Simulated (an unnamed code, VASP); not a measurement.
# TiS2 (TiS2 monolayer (from P3m1)) in two plane-wave programs

Aim: how closely do two programs agree when they are given the same cell, functional and k mesh? Of the first pair: The structure shown is the start of the unnamed-code relaxation below; VASP solves that cell, so the two are compared at the walk's first step.

Calculated with the unnamed code; plane waves, with VASP 6.6.1 beside it; PBE.

### 1. The structure

The cell holds 3 atoms: 1 Ti and 2 S. Its edges and angles: a = 3.426 Å, b = 3.426 Å, c = 29.409 Å, α = 90.0°, β = 90.0°, γ = 120.0°. Vacuum lies along c. The height across the vacuum is the one that the program set for its solve, not the one typed.

### 2. The unnamed code: relaxation, PBE

The unnamed code runs on its PAW soft_1 files.

The two programs are compared at the cell with which this relaxation starts, whose forces are those of its first step.

The input, input.yaml:

```yaml
crystal:
  lattice:
    - [3.425742, 0.0, 0.0]
    - [-1.712871, 2.966779, 0.0]
    - [0.0, 0.0, 26.804534]
  atoms:
    - { symbol: Ti, position: [0.0, 0.0, 0.4999913] }
    - { symbol: S, position: [0.3333333, 0.6666667, 0.4476855] }
    - { symbol: S, position: [0.6666667, 0.3333333, 0.5523145] }
  periodic: [true, true, false]
basis:
  ecutwfc: 420
  xc_grid: 2
hamiltonian:
  xc: pbe
  pseudopotentials: { kind: paw, paw: { folder: soft_1 } }
kpoints:
  mp_grid: { grid: [11, 11, 1] }
scf:
  occupations: { method: fermi_dirac, width: 0.05 }
  max_iter: 60
relax:
  f_tol: 0.005
  max_steps: 60
  cell: {}
output:
  forces: true
checkpoint:
  write: "../cell.run"
  compress: false
  write_wavefunctions: false
  write_every: 100000
```

Launch:

```console
$ dft run input.yaml --threads 32 --pin off --max-ram 84787MiB --backend cuda --events-out ev --progress --plain --runs-dir out --max-vram 78GiB
```

Numbers of over 12 decimals in the logs are rounded to 6 here.

The program printed:

```text
Warning: crystal.periodic: the lattice vector that does not repeat stood 0.000° off the slab's normal, 26.805 Å along it as the deck builds it. The run solves the slab on a vector along the normal, 29.409 Å long, with every atom where it was (on the deck's vector they left 24.00 Å outside them, and the widest stretch free of ions among them is 1.40 Å). A fractional position that the run reports is one of the run's ce [...]
Warning: the atoms were moved onto the symmetric positions of the space group found under crystal.symmetry.tolerance 1.0e-5 (fractional; no operation is sought that the atoms, as they stand in a round, miss by more than twice it, and no atom is moved by as much as it), and the run uses the moved positions. Before a round's move an operation carried an atom to 3.11e-4 Å from where it should land, the largest such dist [...]
[...]
SCF 1 converged in 9 iterations: F = -4307.691198 eV  dr2 = 1.92e-9
[...]
relax step   1: F+E_penalty+E_count = -4307.69119757 eV  Δ(F+E_penalty+E_count) = +0.000e0 eV  max|allowed force component| = 1.519e-1 eV/Å  Δτ_max = 0.0000 Å  P = +0.037 N/m  Ω = 298.897 Å³  fix = [c, alpha, beta]  reactions: c +0.000 N/m  (9 SCF iters, dr2 threshold 1.00e-7 eV, accepted)
[...]
relax step   2: F+E_penalty+E_count = -4307.69365266 eV  Δ(F+E_penalty+E_count) = -2.455e-3 eV  max|allowed force component| = 6.237e-2 eV/Å  Δτ_max = 0.0244 Å  P = -0.100 N/m  Ω = 296.311 Å³  energy of the carried Pulay correction = +8.803e-5 eV  fix = [c, alpha, beta]  reactions: c -0.000 N/m  (6 SCF iters, dr2 threshold 3.00e-7 eV, accepted)
[...]
relax step   3: F+E_penalty+E_count = -4307.69397453 eV  Δ(F+E_penalty+E_count) = -3.219e-4 eV  max|allowed force component| = 3.072e-3 eV/Å  Δτ_max = 0.0062 Å  P = -0.028 N/m  Ω = 296.780 Å³  energy of the carried Pulay correction = +7.200e-5 eV  fix = [c, alpha, beta]  reactions: c -0.000 N/m  (5 SCF iters, dr2 threshold 2.43e-7 eV, accepted)
[...]
relax step   4: F+E_penalty+E_count = -4307.69390472 eV  Δ(F+E_penalty+E_count) = +6.981e-5 eV  max|allowed force component| = 2.980e-3 eV/Å  Δτ_max = 0.0000 Å  P = -0.028 N/m  Ω = 296.780 Å³  fix = [c, alpha, beta]  reactions: c -0.000 N/m  stress off target by 2.80e-2 N/m on what of the cell is left free  SCF on the basis re-selected at this cell (its energy is not comparable with the rows above)  (7 SCF iters)
basis re-selected at this cell: Δ(F+E_penalty+E_count) = +6.981e-5 eV, ΔP = +0.000 N/m vs the last step (what re-selecting the basis moved, of the pressure what is left beyond the Pulay correction that the steps carried, after the strain that the cell walked since its last selection, with what the two solves' SCF thresholds leave and, on support functions, any second-order correction that the steps lacked; it is no m [...]
SCF converged after 7 iterations
Free energy (F): -4307.693905 eV
Harris-Foulkes:  -4307.693905 eV  (|F-HF|=1.18e-11)
Internal energy: -4307.689870 eV  (E = F + TS)
E sigma→0 (E₀):  -4307.691887 eV
Entropy (-TS):   -0.004035 eV (-1.345 meV/atom)
Fermi energy:    -5.792279 eV
--- Per-component energies (eV) ---
  E_band       = -540.933723
  E_kinetic    = 489.274508
  E_local      = -32554.166456  (includes V_loc(G=0)·N_el)
  E_nonlocal   = 127.737692
  E_hartree    = 15948.699208
  E_xc         = -293.958799
  E_vxc        = -310.776485  (∫ρ·V_xc dr)
  E_paw        = -2257.622685  (= ΣΔE_a)
  E_vpaw       = -190.401344  (= ΣTr[D̂ρ^β])
  E_aug_tail   = -0.000074  (compensation charges beyond the density's cutoff)
  E_ewald      = 14232.346736
  E_smearing   = -0.004035  (= −TS)
  E_closure    = -0.000000  (closes the sum)
  Σ components = -4307.693905   (vs F -4307.693905, Δ=0.00e0)
--- Forces (eV/Å), atoms counted from 1 ---
  atom   1  Ti     0.00000000    -0.00000000     0.00000000
  atom   2  S      0.00000000    -0.00000000     0.00298014
  atom   3  S      0.00000000     0.00000000    -0.00298014
  max |Σ_I F_I| component: 1.85e-17 eV/Å
--- 2D stress c σ (N/m, compression-positive) ---
       -0.027997      -0.000000      -0.000000
       -0.000000      -0.027997      -0.000000
       -0.000000      -0.000000      -0.000000
  P = ½ c Tr σ = -0.0280 N/m
--- Band table (eV; the first three rows and the last of 16) ---
  k-point 0: bands = ["-63.4779", "-39.7120", "-39.6622", "-39.6622", "-19.3206", "-18.1025", "-10.3600", "-8.5574", "-8.5574", "-7.1980", "-5.7801", "-5.7801", "-5.3483", "-5.3483", "-4.7070", "-2.1869"]
  k-point 1: bands = ["-63.4770", "-39.7100", "-39.6724", "-39.6645", "-19.2256", "-18.0723", "-10.2509", "-8.8470", "-8.5235", "-6.9654", "-6.5687", "-6.2214", "-5.1749", "-4.9260", "-4.5242", "-2.5238"]
  k-point 2: bands = ["-63.4745", "-39.7049", "-39.6994", "-39.6707", "-18.9570", "-17.9898", "-9.9472", "-9.3418", "-8.4485", "-7.7966", "-6.7332", "-6.7304", "-5.2647", "-4.4965", "-4.2348", "-2.9394"]
  k-point 15: bands = ["-63.4648", "-39.7615", "-39.7365", "-39.6839", "-17.6581", "-17.6305", "-10.2184", "-9.9146", "-9.4759", "-8.4966", "-8.2035", "-8.0777", "-4.7194", "-4.1954", "-4.1794", "-2.7653"]
  the weakly bound empty levels are not read free of the cell's end (no_gap_told)
--- Relaxed structure (3 steps of the walk, 3 accepted, 1 SCFs on fresh bases) ---
  F+E_penalty+E_count = -4307.69390472 eV   max|allowed force component| = 2.980e-3 eV/Å   (the final SCF, on the basis selected at the relaxed cell)
  cell:  # Å, volume = 296.7802 Å³
    - [3.413592, 0.0, 0]
    - [-1.706796, 2.956257, 0]
    - [0, 0, 29.409063175772]
  atoms:
    - { symbol: Ti, position: [0, 0, 0.455716] }
    - { symbol: S, position: [0.333333, 0.666667, 0.407413] }
    - { symbol: S, position: [0.666667, 0.333333, 0.504019] }
```

Run time: 2.1 s. Hardware: 1 × NVIDIA GB200 (shared by up to 2 runs) with 32 threads of Arm Neoverse V2, shared host; peak memory 1.1 GiB.

The column dr2 measures how far the density is from self-consistency, as an energy; F and HF (Harris–Foulkes) agree once it is small.

### 3. VASP: single point, PBE, start cell, pair 1

The same cell, functional, mesh and smearing now go to VASP, with its own data sets.

Lines of VASP's logs that name or quote its potential files are left out.

The input, INCAR:

```
SYSTEM = TiS2
PREC = Accurate
ENCUT = 400
EDIFF = 1E-06
NELM = 120
ISMEAR = -1
SIGMA = 0.05
LREAL = .FALSE.
ALGO = Normal
GGA = PE
NBANDS = 18
LASPH = .TRUE.
LORBIT = 11
LWAVE = .FALSE.
LCHARG = .FALSE.
ISIF = 2
LDIPOL = .TRUE.
IDIPOL = 3
DIPOL = 0.5 0.5 0.456
LVHAR = .TRUE.
GGA_COMPAT = .FALSE.
NELMDL = -8
```

The input, POSCAR:

```
TiS2
1.0
    3.4257420000      0.0000000000      0.0000000000
   -1.7128710000      2.9667790000      0.0000000000
    0.0000000000      0.0000000000     29.4090630000
Ti S
1 2
Direct
    0.0000000000      0.0000000000      0.4557162872
    0.3333333895      0.6666667790      0.4080348633
    0.6666666105      0.3333332210      0.5033977111
```

The input, KPOINTS:

```
Automatic mesh
0
Gamma
11 11 1
0 0 0
```

Potentials, in the order of the species: Ti_sv and S (PBE family, release 64).

Launch:

```console
$ mpirun -np 1 vasp_std
```

The program printed:

```text
[banner, memory and clock lines left out]
running    1 mpi-ranks, on    1 nodes
 distrk:  each k-point on    1 cores,    1 groups
 distr:  one band on    1 cores,    1 groups

 POSCAR found type information on POSCAR TiS
 POSCAR found :  2 types and       3 ions
 LDA part: xc-table for (Slater+PW92), standard interpolation
 POSCAR, INCAR and KPOINTS ok, starting setup
 FFT: planning ... GRIDC
 FFT: planning ... GRID_SOFT
 FFT: planning ... GRID
 WAVECAR not read
 entering main loop
       N       E                     dE             d eps       ncg     rms          rms(c)
DAV:   1     0.161792686311E+03    0.16179E+03   -0.97190E+03   712   0.829E+02
DAV:   2     0.223858588082E+01   -0.15955E+03   -0.15524E+03   742   0.231E+02
DAV:   3    -0.228506464795E+02   -0.25089E+02   -0.24968E+02  1030   0.841E+01
DAV:   4    -0.238127860760E+02   -0.96214E+00   -0.96080E+00   792   0.161E+01
DAV:   5    -0.238769684471E+02   -0.64182E-01   -0.64173E-01   926   0.334E+00
DAV:   6    -0.238778103604E+02   -0.84191E-03   -0.84189E-03   830   0.420E-01
DAV:   7    -0.238778339221E+02   -0.23562E-04   -0.23562E-04   912   0.663E-02
DAV:   8    -0.238778342300E+02   -0.30791E-06   -0.30786E-06   846   0.749E-03    0.144E+01
DAV:   9    -0.209027470000E+02    0.29751E+01   -0.29397E+01   750   0.466E+01    0.108E+01
DAV:  10    -0.203419562430E+02    0.56079E+00   -0.17030E+01   734   0.316E+01    0.615E+00
DAV:  11    -0.201027190081E+02    0.23924E+00   -0.47237E+00   622   0.179E+01    0.359E+00
DAV:  12    -0.199562357770E+02    0.14648E+00   -0.68663E-01   648   0.668E+00    0.960E-01
DAV:  13    -0.199516376194E+02    0.45982E-02   -0.28922E-02   756   0.125E+00    0.641E-01
DAV:  14    -0.199560487950E+02   -0.44112E-02   -0.15509E-02   764   0.820E-01    0.658E-01
[...]
DAV:  22    -0.199489001499E+02   -0.41923E-04   -0.68973E-06   730   0.135E-02    0.316E-03
DAV:  23    -0.199489412379E+02   -0.41088E-04   -0.29077E-06   624   0.765E-03    0.538E-03
DAV:  24    -0.199489507692E+02   -0.95313E-05   -0.42333E-07   534   0.395E-03    0.324E-03
DAV:  25    -0.199489591135E+02   -0.83443E-05   -0.28065E-07   494   0.225E-03    0.154E-03
DAV:  26    -0.199489661936E+02   -0.70801E-05   -0.27356E-07   524   0.228E-03    0.121E-03
DAV:  27    -0.199489688250E+02   -0.26314E-05   -0.18979E-07   486   0.239E-03    0.893E-04
DAV:  28    -0.199489705849E+02   -0.17599E-05   -0.51912E-08   458   0.149E-03    0.550E-04
DAV:  29    -0.199489711768E+02   -0.59197E-06   -0.14699E-08   376   0.490E-04
   1 F= -.19948971E+02 E0= -.19947335E+02  d E =-.327152E-02
```

Hardware: 1 MPI rank of AMD EPYC 7B13 (Zen 3), shared host.

OUTCAR, selected parts (step 3):

```text
ion  position               nearest neighbor table
   1  0.000  0.000  0.456-   2 2.42   2 2.42   3 2.42   3 2.42   2 2.42   3 2.42
   2  0.333  0.667  0.408-   1 2.42   1 2.42   1 2.42
   3  0.667  0.333  0.503-   1 2.42   1 2.42   1 2.42

  LATTYP: Found a hexagonal cell.
 ALAT       =     3.4257420000
 C/A-ratio  =     8.5847279217

 Subroutine GETGRP returns: Found 12 space group operations
 (whereof  6 operations were pure point group operations)

The static configuration has the point symmetry C_3v.
 The point group associated with its full space group is D_3d.

 Found     16 irreducible k-points:

   k-points           NKPTS =     16   k-points in BZ     NKDIM =     16   number of bands    NBANDS=     18

   dimension x,y,z NGX =    24 NGY =   24 NGZ =  192
   dimension x,y,z NGXF=    48 NGYF=   48 NGZF=  384

   ENCUT  =  400.0 eV  29.40 Ry    5.42 a.u.   5.59  5.59 47.96*2*pi/ulx,y,z

   NELECT =      24.0000    total number of electrons

 k-points in reciprocal lattice and weights: Automatic mesh
   0.00000000  0.00000000  0.00000000       0.008
   0.09090909 -0.00000000  0.00000000       0.050
   0.18181818  0.00000000  0.00000000       0.050
   0.27272727 -0.00000000  0.00000000       0.050
   0.36363636 -0.00000000  0.00000000       0.050
   0.45454545  0.00000000  0.00000000       0.050
   0.09090909  0.09090909  0.00000000       0.050
   0.18181818  0.09090909  0.00000000       0.099
   0.27272727  0.09090909  0.00000000       0.099
[...]
0.27272727  0.27272727  0.00000000       0.050
   0.36363636  0.27272727  0.00000000       0.050

 dipolmoment           0.000000      0.000000     -0.000000 electrons x Angstroem

 average (electrostatic) potential at core
       1 -85.4887       2 -94.7430       3 -94.7430

 E-fermi :  -3.6308

 k-point     1 :       0.0000    0.0000    0.0000
  band No.  band energies     occupation
    ...
      8      -6.4744      2.00000
      9      -6.4743      2.00000
     10      -4.9860      2.00000
     11      -3.6582      1.26690
     12      -3.6582      1.26689
     13      -3.2156      0.00049
     14      -3.2156      0.00049
     15      -2.5126      0.00000
     16       0.0013      0.00000
     17       0.0013      0.00000
    ...

 k-point     2 :       0.0909   -0.0000    0.0000
  band No.  band energies     occupation
    ...
      8      -6.7473      2.00000
      9      -6.4390      2.00000
     10      -4.7622      2.00000
     11      -4.4371      2.00000
     12      -4.0970      1.99982
     13      -3.0326      0.00001
     14      -2.7944      0.00000
     15      -2.3415      0.00000
     16      -0.3415      0.00000
     17      -0.0806      0.00000
    ...

 k-point     3 :       0.1818    0.0000    0.0000
  band No.  band energies     occupation
    ...
      8      -7.2240      2.00000
      9      -6.3584      2.00000
     10      -5.6504      2.00000
     11      -4.6073      2.00000
     12      -4.5301      2.00000
     13      -3.1071      0.00006
     14      -2.3614      0.00000
     15      -2.0653      0.00000
     16      -0.7667      0.00000
     17      -0.2115      0.00000
    ...

  Total       -0.0528508     -0.0528508      0.3746912      0.0000000     -0.0000000      0.0000000
  in kB       -0.2832967     -0.2832966      2.0084591      0.0000000     -0.0000000      0.0000000
  external PRESSURE =       0.4806219 kB  Pullay stress =       0.0000000 kB

  energy-cutoff  :      400.00
  volume of cell :      298.90
      direct lattice vectors                 reciprocal lattice vectors
     3.425742000  0.000000000  0.000000000     0.291907563  0.168532944  0.000000000
    -1.712871000  2.966779000  0.000000000     0.000000000  0.337065889  0.000000000
     0.000000000  0.000000000 29.409063000     0.000000000  0.000000000  0.034003123

 POSITION                                       TOTAL-FORCE (eV/Angst)
 -----------------------------------------------------------------------------------
      0.00000      0.00000     13.40219         0.000000      0.000000     -0.000000
     -0.00000      1.97785     11.99992        -0.000000      0.000000     -0.168139
      1.71287      0.98893     14.80445         0.000000      0.000000      0.168139
 -----------------------------------------------------------------------------------
    total drift:                               -0.000000     -0.000000      0.000005

  FREE ENERGIE OF THE ION-ELECTRON SYSTEM (eV)
  ---------------------------------------------------
  free  energy   TOTEN  =       -19.9489711768 eV

  energy  without entropy=      -19.9456996542  energy(sigma->0) =      -19.94733542

 vacuum level on the upper side and lower side of the slab         2.155         2.155

 total charge
# of ion       s       p       d       tot
------------------------------------------
    1        2.188   6.193   1.787  10.168
    2        1.354   2.380   0.000   3.734
    3        1.354   2.380   0.000   3.734
--------------------------------------------------
tot          4.896  10.954   1.787  17.637

[... 3 further parts left out ...]
```

### 4. Comparison

Known differences besides the potentials themselves: the unnamed code cuts the interaction across the vacuum, VASP repeats the sheet with a dipole correction (LDIPOL); the cutoff is 420 eV in the unnamed code and 400 eV in VASP. Total energies have different zeros and are not compared.

Forces (eV/Å; atoms numbered as in POSCAR):

```tsv
atom	unnamed code x, y, z	VASP x, y, z
Ti1	0.000, 0.000, 0.000	0.000, 0.000, 0.000
S2	0.000, 0.000, -0.152	0.000, 0.000, -0.168
S3	0.000, 0.000, 0.152	0.000, 0.000, 0.168
```

The forces differ by 7.6 meV/Å r.m.s., which is 9.6 % of the r.m.s. force of 0.079 eV/Å (both taken over all components). Where the cell holds vacuum, a pressure given here is an average over it and none of the material.

### 5. The unnamed code: relaxation, PBE

This run makes the geometry at which the two programs are then compared.

The structure compared here is the end of the unnamed-code relaxation.

This is the run of step 2 again, met here at its other cell.

### 6. VASP: single point, PBE, relaxed cell, pair 2

The same cell, functional, mesh and smearing now go to VASP, with its own data sets.

INCAR is that of step 3.

The input, POSCAR:

```
TiS2
1.0
    3.4135915733      0.0000000000      0.0000000000
   -1.7067957867      2.9562570206      0.0000000000
    0.0000000000      0.0000000000     29.4090631758
Ti S
1 2
Direct
    0.0000000000      0.0000000000      0.4557162935
    0.3333333333      0.6666666667      0.4074132257
    0.6666666667      0.3333333333      0.5040193613
```

KPOINTS is that of step 3.

Launch:

```console
$ mpirun -np 1 vasp_std
```

The program printed:

```text
[... set-up lines as in an earlier step ...]
 entering main loop
       N       E                     dE             d eps       ncg     rms          rms(c)
DAV:   1     0.162592096242E+03    0.16259E+03   -0.97935E+03   704   0.833E+02
DAV:   2     0.166426420499E+01   -0.16093E+03   -0.15627E+03   774   0.234E+02
DAV:   3    -0.227719015881E+02   -0.24436E+02   -0.24330E+02   986   0.842E+01
DAV:   4    -0.237947805537E+02   -0.10229E+01   -0.10214E+01   804   0.163E+01
[...]
DAV:  27    -0.199521241067E+02   -0.19424E-05   -0.51951E-08   432   0.104E-03    0.614E-04
DAV:  28    -0.199521261410E+02   -0.20343E-05   -0.98384E-08   456   0.196E-03    0.733E-04
DAV:  29    -0.199521268541E+02   -0.71306E-06   -0.57114E-08   410   0.180E-03
   1 F= -.19952127E+02 E0= -.19950089E+02  d E =-.407472E-02
```

Hardware: 1 MPI rank of AMD EPYC 7B13 (Zen 3), shared host.

From OUTCAR (step 6):

```text
  Total       -0.0932514     -0.0932514     -0.0583306      0.0000000     -0.0000000     -0.0000000
  in kB       -0.5034205     -0.5034205     -0.3148996      0.0000000     -0.0000000     -0.0000000
  external PRESSURE =      -0.4405802 kB  Pullay stress =       0.0000000 kB

 POSITION                                       TOTAL-FORCE (eV/Angst)
 -----------------------------------------------------------------------------------
      0.00000      0.00000     13.40219         0.000000     -0.000000     -0.000000
     -0.00000      1.97084     11.98164        -0.000000      0.000000     -0.013206
      1.70680      0.98542     14.82274        -0.000000      0.000000      0.013206
 -----------------------------------------------------------------------------------
    total drift:                               -0.000000      0.000000      0.000005

  FREE ENERGIE OF THE ION-ELECTRON SYSTEM (eV)
  ---------------------------------------------------
  free  energy   TOTEN  =       -19.9521268541 eV

  energy  without entropy=      -19.9480521306  energy(sigma->0) =      -19.95008949

[... 1 part as in an earlier step ...]

[... 2 further parts left out ...]
[key lines of the parts left out:]
E-fermi :  -3.6139
```

The gap is under twice the smearing width, so the edge states are partly filled and the run can't tell a small gap from a semimetal.

### 7. Side by side

The largest component of a force difference here is 16 meV/Å. Where the cell holds vacuum, a pressure given here is an average over it and none of the material.

### 8. Outcome

```json
{
 "r.m.s. force difference (single point, PBE, start cell, pair 1)": "7.6 meV/Å",
 "r.m.s. force difference (single point, PBE, relaxed cell, pair 2)": "7.6 meV/Å"
}
```

The r.m.s. force difference is 7.6 meV/Å (single point, PBE, start cell, pair 1), within the 12 meV/Å picked in this series as the mark of a large difference. How closely two codes agree says nothing of how well the functional describes the real material.

[Lines on the potential files, build, host, timing and source positions are cut from VASP's logs without a mark.]

[Logs are printed without paths, hosts, clocks, repeated set-up lines and the standing remarks that a program may print on its own settings, such as how far it seeks lower states.]

[Hosts, paths, dates, database ids (printed as entryN), source tags and the programs' standing remarks are cut or masked in the printed files.]

[VASP runs that did not converge can be left out without a line of their own.]
